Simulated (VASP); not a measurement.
# CdAu (P4mm) in VASP: a series of runs, part 2 of 2

VASP 6.6.1. The steps go on from the part before.

**3. Single point, PBEsol (all Au atoms moved +0.375 Å, as atom 2 along Cartesian [0 0 1])**

INCAR

```
PREC = Accurate
ENCUT = 520
EDIFF = 1E-7
ISMEAR = 0
SIGMA = 0.15
LREAL = False
LASPH = True
NELM = 60
ALGO = Fast
ISIF = 2
LWAVE = False
LCHARG = True
GGA = PS
LELF = True
LVHAR = True
NBANDS = 18
```

KPOINTS

```
regular mesh
0
Gamma
  14 14 14
```

POSCAR

```
CdAu
1.0
    3.3400000000      0.0000000000      0.0000000000
    0.0000000000      3.3400000000      0.0000000000
    0.0000000000      0.0000000000      3.3400000000
Cd Au
1 1
Direct
    0.5000000000      0.5000000000      0.5000000000
    0.0000000000      0.0000000000      0.1122754491
```

Potentials or basis: VASP PAW PBE potentials, release 64 (Cd, Au).

Launch:

```sh
$ cat potpaw_PBE.64/Cd/POTCAR potpaw_PBE.64/Au/POTCAR > POTCAR
$ mpirun -np 1 vasp_std > vasp.out
```

OUTCAR:

```text
PREC = Accurate
   ENCUT = 520
   EDIFF = 1E-7
   ISMEAR = 0
   LREAL = False
   LASPH = True
   NELM = 60
   ISIF = 2
   GGA = PS

 ion  position               nearest neighbor table
   1  0.500  0.500  0.500-   2 2.69   2 2.69   2 2.69   2 2.69   2 3.12   2 3.12   2 3.12   2 3.12

   2  0.000  0.000  0.112-   1 2.69   1 2.69   1 2.69   1 2.69   1 3.12   1 3.12   1 3.12   1 3.12

  LATTYP: Found a simple cubic cell.
 ALAT       =     3.3400000000

  Lattice vectors:

 A1 = (   3.3400000000,   0.0000000000,   0.0000000000)
 A2 = (   0.0000000000,   3.3400000000,   0.0000000000)
 A3 = (   0.0000000000,   0.0000000000,   3.3400000000)

Analysis of symmetry for initial positions (statically):
=====================================================================
 Subroutine PRICEL returns:
 Original cell was already a primitive cell.

 Routine SETGRP: Setting up the symmetry group for a
 simple cubic supercell.

 Subroutine GETGRP returns: Found  8 space group operations
 (whereof  8 operations were pure point group operations)
 out of a pool of 48 trial point group operations.

The static configuration has the point symmetry C_4v.

Analysis of symmetry for dynamics (positions and initial velocities):
=====================================================================
 Subroutine PRICEL returns:
 Original cell was already a primitive cell.

 Routine SETGRP: Setting up the symmetry group for a
 simple cubic supercell.

 Subroutine GETGRP returns: Found  8 space group operations
 (whereof  8 operations were pure point group operations)
 out of a pool of 48 trial point group operations.

The dynamic configuration has the point symmetry C_4v.

 Subroutine INISYM returns: Found  8 space group operations
 (whereof  8 operations are pure point group operations),
 and found     1 'primitive' translations

[... 105 lines left out ...]
   NELECT =      23.0000    total number of electrons
   NUPDOWN=      -1.0000    fix difference up-down
   EMIN   =  10.00;   EMAX   =-10.00  energy-range for DOS
   EFERMI =   0.00;   METHOD = LEGACY
   ISMEAR =     0;   SIGMA  =   0.15  broadening in eV -4-tet -1-fermi 0-gaus
   EFERMI_NEDOS =   21; number of points for ismear=-14 and -15
   IALGO  =     68    algorithm
   IMIX   =      4    mixing-type and parameters
     AMIX     =   0.40;   BMIX     =  1.00
     AMIX_MAG =   1.60;   BMIX_MAG =  1.00
  volume/ion in A,a.u.               =      18.63       125.72
  Fermi-wavevector in a.u.,A,eV,Ry     =   1.393919  2.634126 26.436271  1.943011
  Thomas-Fermi vector in A             =   2.517519
   LORBIT       =      0    0 simple, 1 ext, 2 COOP (PROOUT), +10 PAW based schemes
   GGA     = PS    functional components
   LHFCALC =     F    Hartree Fock is set to
   AEXX    =    0.0000 exact exchange contribution
   IVDW    =     0    specifies the selected vdW correction
   LEPSILON=     F    determine dielectric tensor
   LRPA    =     F    only Hartree local field effects (RPA)
 non-spin polarized calculation
 RMM-DIIS sequential band-by-band and
 Gauss-broadening in eV      SIGMA  =   0.15
  energy-cutoff  :      520.00
  volume of cell :       37.26
 maximum number of plane-waves:      1024
 NGX is ok and might be reduce to    28
   NGX = 13   NGY = 13   NGZ = 13

 number of electron      23.0000001 magnetization

 Free energy of the ion-electron system (eV)
  ---------------------------------------------------
  ext. energy  EPLUGINS =         0.00000000
  ---------------------------------------------------
  free energy    TOTEN  =        -5.21127549 eV

  energy without entropy =       -5.20513992  energy(sigma->0) =       -5.20820771

 E-fermi :   5.9799     XC(G=0): -12.1587

 val. band max:        5.9542213817   @ k =   0.3571   0.2857   0.0714
 cond. band min:       5.9923733666   @ k =   0.0000   0.0000   0.2857
 fundamental gap:      0.0381519849
 Fermi energy:         5.9798581098

 k-point     1 :       0.0000    0.0000    0.0000
  band No.  band energies     occupation
      1      -3.6967      2.00000
      2      -3.5335      2.00000
      3      -3.3668      2.00000
      4      -2.8385      2.00000
      5      -2.6672      2.00000
      6      -2.6672      2.00000
[... 481 lines left out ...]
      5      -2.6741      2.00000
      6      -2.1992      2.00000
[... 10 lines left out ...]
     17      19.0635      0.00000
     18      21.0638      0.00000

 [... further k-points ...]
[... 5 lines left out ...]
  --------------------------------------------------------------------------------------
  -------------------------------------------------------------------------------------
  Total        1.4467699      1.4467699      0.0850785      0.0000000      0.0000000      0.0000000
  in kB       62.2114970     62.2114970      3.6583998      0.0000000      0.0000000      0.0000000
  external PRESSURE =      42.6937980 kB  Pullay stress =       0.0000000 kB

 VOLUME and BASIS-vectors are now :
 -----------------------------------------------------------------------------
  energy-cutoff  :      520.00
  volume of cell :       37.26
      direct lattice vectors                 reciprocal lattice vectors
     3.340000000  0.000000000  0.000000000     0.299401198  0.000000000  0.000000000
     0.000000000  3.340000000  0.000000000     0.000000000  0.299401198  0.000000000
     0.000000000  0.000000000  3.340000000     0.000000000  0.000000000  0.299401198

 POSITION                                       TOTAL-FORCE (eV/Angst)
 -----------------------------------------------------------------------------------
      1.67000      1.67000      1.67000        -0.000000     -0.000000      1.348014
      0.00000      0.00000      0.37500         0.000000      0.000000     -1.348014
 -----------------------------------------------------------------------------------
    total drift:                                0.000000      0.000000      0.000131

  FREE ENERGIE OF THE ION-ELECTRON SYSTEM (eV)
  ---------------------------------------------------
  free  energy   TOTEN  =        -5.2112754944 eV

  energy  without entropy=       -5.2051399226  energy(sigma->0) =       -5.20820771
```

OSZICAR:

```text
N       E                     dE             d eps       ncg     rms          rms(c)
DAV:   1     0.150067333266E+03    0.15007E+03   -0.11792E+04 10368   0.122E+03
DAV:   2    -0.244979063210E+01   -0.15252E+03   -0.14658E+03 10766   0.309E+02
DAV:   3    -0.564113564035E+01   -0.31913E+01   -0.31827E+01 11796   0.506E+01
DAV:   4    -0.565147399165E+01   -0.10338E-01   -0.10338E-01 10982   0.264E+00
DAV:   5    -0.565155613039E+01   -0.82139E-04   -0.82139E-04 11090   0.257E-01    0.939E+00
RMM:   6    -0.525222165864E+01    0.39933E+00   -0.83029E-01 10384   0.705E+00    0.587E+00
RMM:   7    -0.521728688697E+01    0.34935E-01   -0.63759E-02 10641   0.199E+00    0.305E+00
RMM:   8    -0.521140415994E+01    0.58827E-02   -0.10102E-02 10780   0.990E-01    0.165E-01
RMM:   9    -0.521129011434E+01    0.11405E-03   -0.91641E-04 11073   0.245E-01    0.109E-01
RMM:  10    -0.521127709287E+01    0.13021E-04   -0.22063E-04 11263   0.119E-01    0.416E-02
RMM:  11    -0.521127494139E+01    0.21515E-05   -0.43773E-05 11343   0.570E-02    0.146E-02
RMM:  12    -0.521127550071E+01   -0.55933E-06   -0.81692E-06 11488   0.207E-02    0.492E-03
RMM:  13    -0.521127546055E+01    0.40162E-07   -0.15805E-06 11013   0.954E-03    0.506E-03
RMM:  14    -0.521127549441E+01   -0.33859E-07   -0.48776E-07  8927   0.543E-03
   1 F= -.52112755E+01 E0= -.52082077E+01  d E =-.613557E-02
```

stdout:

```text
POSCAR found type information on POSCAR CdAu
 POSCAR found :  2 types and       2 ions
 scaLAPACK will be used
 -----------------------------------------------------------------------------
|                                                                             |
|                                                                             |
|     You enforced a specific xc type in the INCAR file but a different       |
|     I HOPE YOU KNOW WHAT YOU ARE DOING!                                     |
|                                                                             |
 -----------------------------------------------------------------------------

 LDA part: xc-table for (Slater+PW92), standard interpolation
 POSCAR, INCAR and KPOINTS ok, starting setup
 FFT: planning ... GRIDC
 FFT: planning ... GRID_SOFT
 FFT: planning ... GRID
 WAVECAR not read
 entering main loop
```

Wall time 72 s (1 thread of Intel Xeon 6975P-C (Granite Rapids), shared host); peak memory 0.32 GiB.

What came out:

- Free energy: -5.2113 eV
- Pressure: 4.3 GPa
- Largest force: 1.348 eV/Å

Forces on the atoms (eV/Å):
```
Cd   0.000  0.000  1.348
Au   0.000  0.000 -1.348
```

Stress tensor (GPa, compression positive):
```
6.22 0.00 0.00
0.00 6.22 0.00
0.00 0.00 0.37
```

Levels at points of the mesh, in eV from the Fermi level:
```tsv
k point	band 8	band 9	band 10	band 11	band 12	band 13	band 14	band 15	band 16	band 17
(0.00, 0.00, 0.00)	-4.87	-3.74	-3.74	-3.60	4.83	4.83	5.48	7.82	11.34	11.74
(0.50, 0.00, 0.00)	-5.05	-4.54	-4.18	-3.71	-2.70	9.02	9.41	10.54	11.08	11.11
(0.00, 0.00, 0.50)	-4.58	-4.58	-4.58	-3.78	-2.51	9.59	9.59	10.18	10.93	11.97
(0.50, 0.50, 0.00)	-4.05	-4.05	-3.30	-1.58	-1.58	0.47	2.42	11.58	12.11	12.11
(0.00, 0.50, 0.50)	-3.87	-3.75	-3.26	-1.70	-1.61	0.49	2.32	11.17	11.62	11.65
(0.50, 0.50, 0.50)	-5.69	-3.27	-3.23	2.05	2.20	3.16	3.16	3.95	5.54	6.16
```

Caveat: the cell differs from its parent crystal (all Au atoms moved +0.375 Å, as atom 2 along Cartesian [0 0 1]); the PAW data sets were made with another functional, which shifts forces and pressure a little; spin-orbit coupling is left out, which moves the levels of the heavy elements.
